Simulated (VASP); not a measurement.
# HgPt (P4/mmm) in VASP: a series of runs, part 2 of 2

VASP 6.6.1. Earlier steps stand in the parts before.

## 3. Single point, r2SCAN

This run uses another cell than the first one, of 16.54 Å³/atom.

File POSCAR:

```
HgPt
1.0
    2.9404139100      0.0000000000      0.0000000000
    0.0000000000      2.9404139100      0.0000000000
    0.0000000000      0.0000000000      3.8270482500
Hg Pt
1 1
Direct
    0.0000000000      0.0000000000      0.0000000000
    0.5000000000      0.5000000000      0.5000000000
```

File INCAR.step1:

```
PREC     = Accurate       # precision mode
ENCUT    = 520            # plane-wave cutoff, eV
ISMEAR   = -1             # smearing method
SIGMA    = 0.1            # smearing width, eV
LREAL    = F              # projectors in reciprocal space
LASPH    = T              # aspherical terms in the spheres
NELM     = 100            # most SCF steps
NBANDS   = 18             # bands
GGA      = PE             # functional
ALGO     = Normal         # electronic algorithm
EDIFF    = 1E-4           # SCF threshold, eV
LWAVE    = T              # write WAVECAR
LCHARG   = F              # write CHGCAR
```

File INCAR.step2:

```
PREC     = Accurate       # precision mode
ENCUT    = 520            # plane-wave cutoff, eV
EDIFF    = 1E-6           # SCF threshold, eV
ISMEAR   = -1             # smearing method
SIGMA    = 0.1            # smearing width, eV
LREAL    = F              # projectors in reciprocal space
LASPH    = T              # aspherical terms in the spheres
NELM     = 100            # most SCF steps
ALGO     = Normal         # electronic algorithm
ISIF     = 2              # what is computed and relaxed
LWAVE    = F              # write WAVECAR
LCHARG   = T              # write CHGCAR
METAGGA  = R2SCAN         # meta-GGA
LMIXTAU  = T            
LELF     = T              # ELF
LVHAR    = T            
NBANDS   = 18             # bands
ISTART   = 1
```

File KPOINTS:

```
Automatic mesh
0
Gamma
  11 11 9
```

Potentials or basis: VASP PAW PBE potentials, release 64 (Hg, Pt).

The run is started by

```
$ cat potpaw_PBE.64/Hg/POTCAR potpaw_PBE.64/Pt/POTCAR > POTCAR
$ cp INCAR.step1 INCAR
$ mpirun -np 1 vasp_std > vasp.out
$ cp INCAR.step2 INCAR
$ mpirun -np 1 vasp_std > vasp.out
```

OUTCAR:

```text
PREC = Accurate
   ENCUT = 520
   EDIFF = 1E-6
   ISMEAR = -1
   LREAL = F
   LASPH = T
   NELM = 100
   ISIF = 2
   METAGGA = R2SCAN
   ISTART = 1

 ion  position               nearest neighbor table
   1  0.000  0.000  0.000-   2 2.83   2 2.83   2 2.83   2 2.83   2 2.83   2 2.83   2 2.83   2 2.83

   2  0.500  0.500  0.500-   1 2.83   1 2.83   1 2.83   1 2.83   1 2.83   1 2.83   1 2.83   1 2.83

  LATTYP: Found a simple tetragonal cell.
 ALAT       =     2.9404139100
 C/A-ratio  =     1.3015338545

  Lattice vectors:

 A1 = (   2.9404139100,   0.0000000000,   0.0000000000)
 A2 = (   0.0000000000,   2.9404139100,   0.0000000000)
 A3 = (   0.0000000000,   0.0000000000,   3.8270482500)

Analysis of symmetry for initial positions (statically):
=====================================================================
 Subroutine PRICEL returns:
 Original cell was already a primitive cell.

 Routine SETGRP: Setting up the symmetry group for a
 simple tetragonal supercell.

 Subroutine GETGRP returns: Found 16 space group operations
[... 156 lines left out ...]

 Free energy of the ion-electron system (eV)
  ---------------------------------------------------
  ext. energy  EPLUGINS =         0.00000000
  ---------------------------------------------------
  free energy    TOTEN  =      -100.72699038 eV

  energy without entropy =     -100.71155550  energy(sigma->0) =     -100.71927294

 E-fermi :   7.6522     XC(G=0): -13.9015

 val. band max:        7.6442893474   @ k =   0.4545   0.0909   0.4444
 cond. band min:       7.8069371437   @ k =   0.2727   0.0000   0.3333
 fundamental gap:      0.1626477963
 Fermi energy:         7.6522287658

 k-point     1 :       0.0000    0.0000    0.0000
  band No.  band energies     occupation
      1      -3.5379      2.00000
      2      -1.7784      2.00000
      3      -1.5350      2.00000
      4       0.0802      2.00000
      5       0.0802      2.00000
      6       0.7589      2.00000
[... 481 lines left out ...]
      5       0.1931      2.00000
      6       0.5435      2.00000
[... 10 lines left out ...]
     17      24.2425      0.00000
     18      25.1395      0.00000

 [... further k-points ...]
[... 5 lines left out ...]
  --------------------------------------------------------------------------------------
  -------------------------------------------------------------------------------------
  Total        2.8722014      2.8722014      2.9862882      0.0000000     -0.0000000      0.0000000
  in kB      139.0735694    139.0735694    144.5977116      0.0000000     -0.0000000      0.0000000
  external PRESSURE =     140.9149501 kB  Pullay stress =       0.0000000 kB

 VOLUME and BASIS-vectors are now :
 -----------------------------------------------------------------------------
  energy-cutoff  :      520.00
  volume of cell :       33.09
      direct lattice vectors                 reciprocal lattice vectors
     2.940413910  0.000000000  0.000000000     0.340088175  0.000000000  0.000000000
     0.000000000  2.940413910  0.000000000     0.000000000  0.340088175  0.000000000
     0.000000000  0.000000000  3.827048250     0.000000000  0.000000000  0.261297986

 POSITION                                       TOTAL-FORCE (eV/Angst)
 -----------------------------------------------------------------------------------
      0.00000      0.00000      0.00000         0.000000      0.000000      0.000000
      1.47021      1.47021      1.91352         0.000000      0.000000      0.000000
 -----------------------------------------------------------------------------------
    total drift:                                0.000000      0.000000     -0.000000

  FREE ENERGIE OF THE ION-ELECTRON SYSTEM (eV)
  ---------------------------------------------------
  free  energy   TOTEN  =      -100.7269903801 eV

  energy  without entropy=     -100.7115554970  energy(sigma->0) =     -100.71927294
```

OUTCAR.step1:

```text
PREC = Accurate
   ENCUT = 520
   ISMEAR = -1
   LREAL = F
   LASPH = T
   NELM = 100
[... 725 lines left out ...]
 -----------------------------------------------------------------------------------
      0.00000      0.00000      0.00000         0.000000      0.000000      0.000000
      1.47021      1.47021      1.91352         0.000000      0.000000      0.000000
 -----------------------------------------------------------------------------------
    total drift:                                0.000000      0.000000     -0.000000

  FREE ENERGIE OF THE ION-ELECTRON SYSTEM (eV)
  ---------------------------------------------------
  free  energy   TOTEN  =        -5.9907575924 eV

  energy  without entropy=       -5.9743205347  energy(sigma->0) =       -5.98253906
```

OSZICAR.step1:

```text
N       E                     dE             d eps       ncg     rms          rms(c)
DAV:   1     0.149232156804E+03    0.14923E+03   -0.12018E+04  3892   0.122E+03
DAV:   2    -0.311200669815E+01   -0.15234E+03   -0.14440E+03  3948   0.297E+02
DAV:   3    -0.629651850178E+01   -0.31845E+01   -0.31704E+01  4448   0.468E+01
DAV:   4    -0.630869004002E+01   -0.12172E-01   -0.12170E-01  4194   0.268E+00
DAV:   5    -0.630880080812E+01   -0.11077E-03   -0.11077E-03  4208   0.285E-01    0.146E+01
DAV:   6    -0.603951525659E+01    0.26929E+00   -0.39864E-01  4394   0.102E+01    0.100E+01
DAV:   7    -0.599786855509E+01    0.41647E-01   -0.21742E-01  4068   0.397E+00    0.206E+00
DAV:   8    -0.599133322117E+01    0.65353E-02   -0.30685E-02  4070   0.146E+00    0.668E-01
DAV:   9    -0.599075621452E+01    0.57701E-03   -0.32492E-03  4048   0.851E-01    0.152E-01
DAV:  10    -0.599075759238E+01   -0.13779E-05   -0.12766E-04  3022   0.913E-02
   1 F= -.59907576E+01 E0= -.59825391E+01  d E =-.164371E-01
```

It took 53 s on 1 thread of Intel Xeon 6975P-C (Granite Rapids), shared host; peak memory 0.2 GiB.

Results:

* Free energy: -100.7270 eV
* Pressure: 14.1 GPa
* Band gap on the k mesh: zero (bands 11 and 12 overlap by 3.63 eV)

Stress tensor (GPa, compression positive):
```
13.91  0.00  0.00
 0.00 13.91  0.00
 0.00  0.00 14.46
```

Levels at points of the mesh, in eV from the Fermi level:
| k point | band 8 | band 9 | band 10 | band 11 | band 12 | band 13 | band 14 | band 15 |
| --- | --- | --- | --- | --- | --- | --- | --- | --- |
| (0.00, 0.00, 0.00) | -3.32 | -1.30 | -1.30 | -1.03 | 1.53 | 7.13 | 9.07 | 9.07 |

Caveat: the cell stands under pressure; the PAW data sets were made with another functional, which shifts forces and pressure a little; spin-orbit coupling is left out, which moves the levels of the heavy elements.

The gap in the log of VASP goes by the Fermi energy; the results here count the filled bands.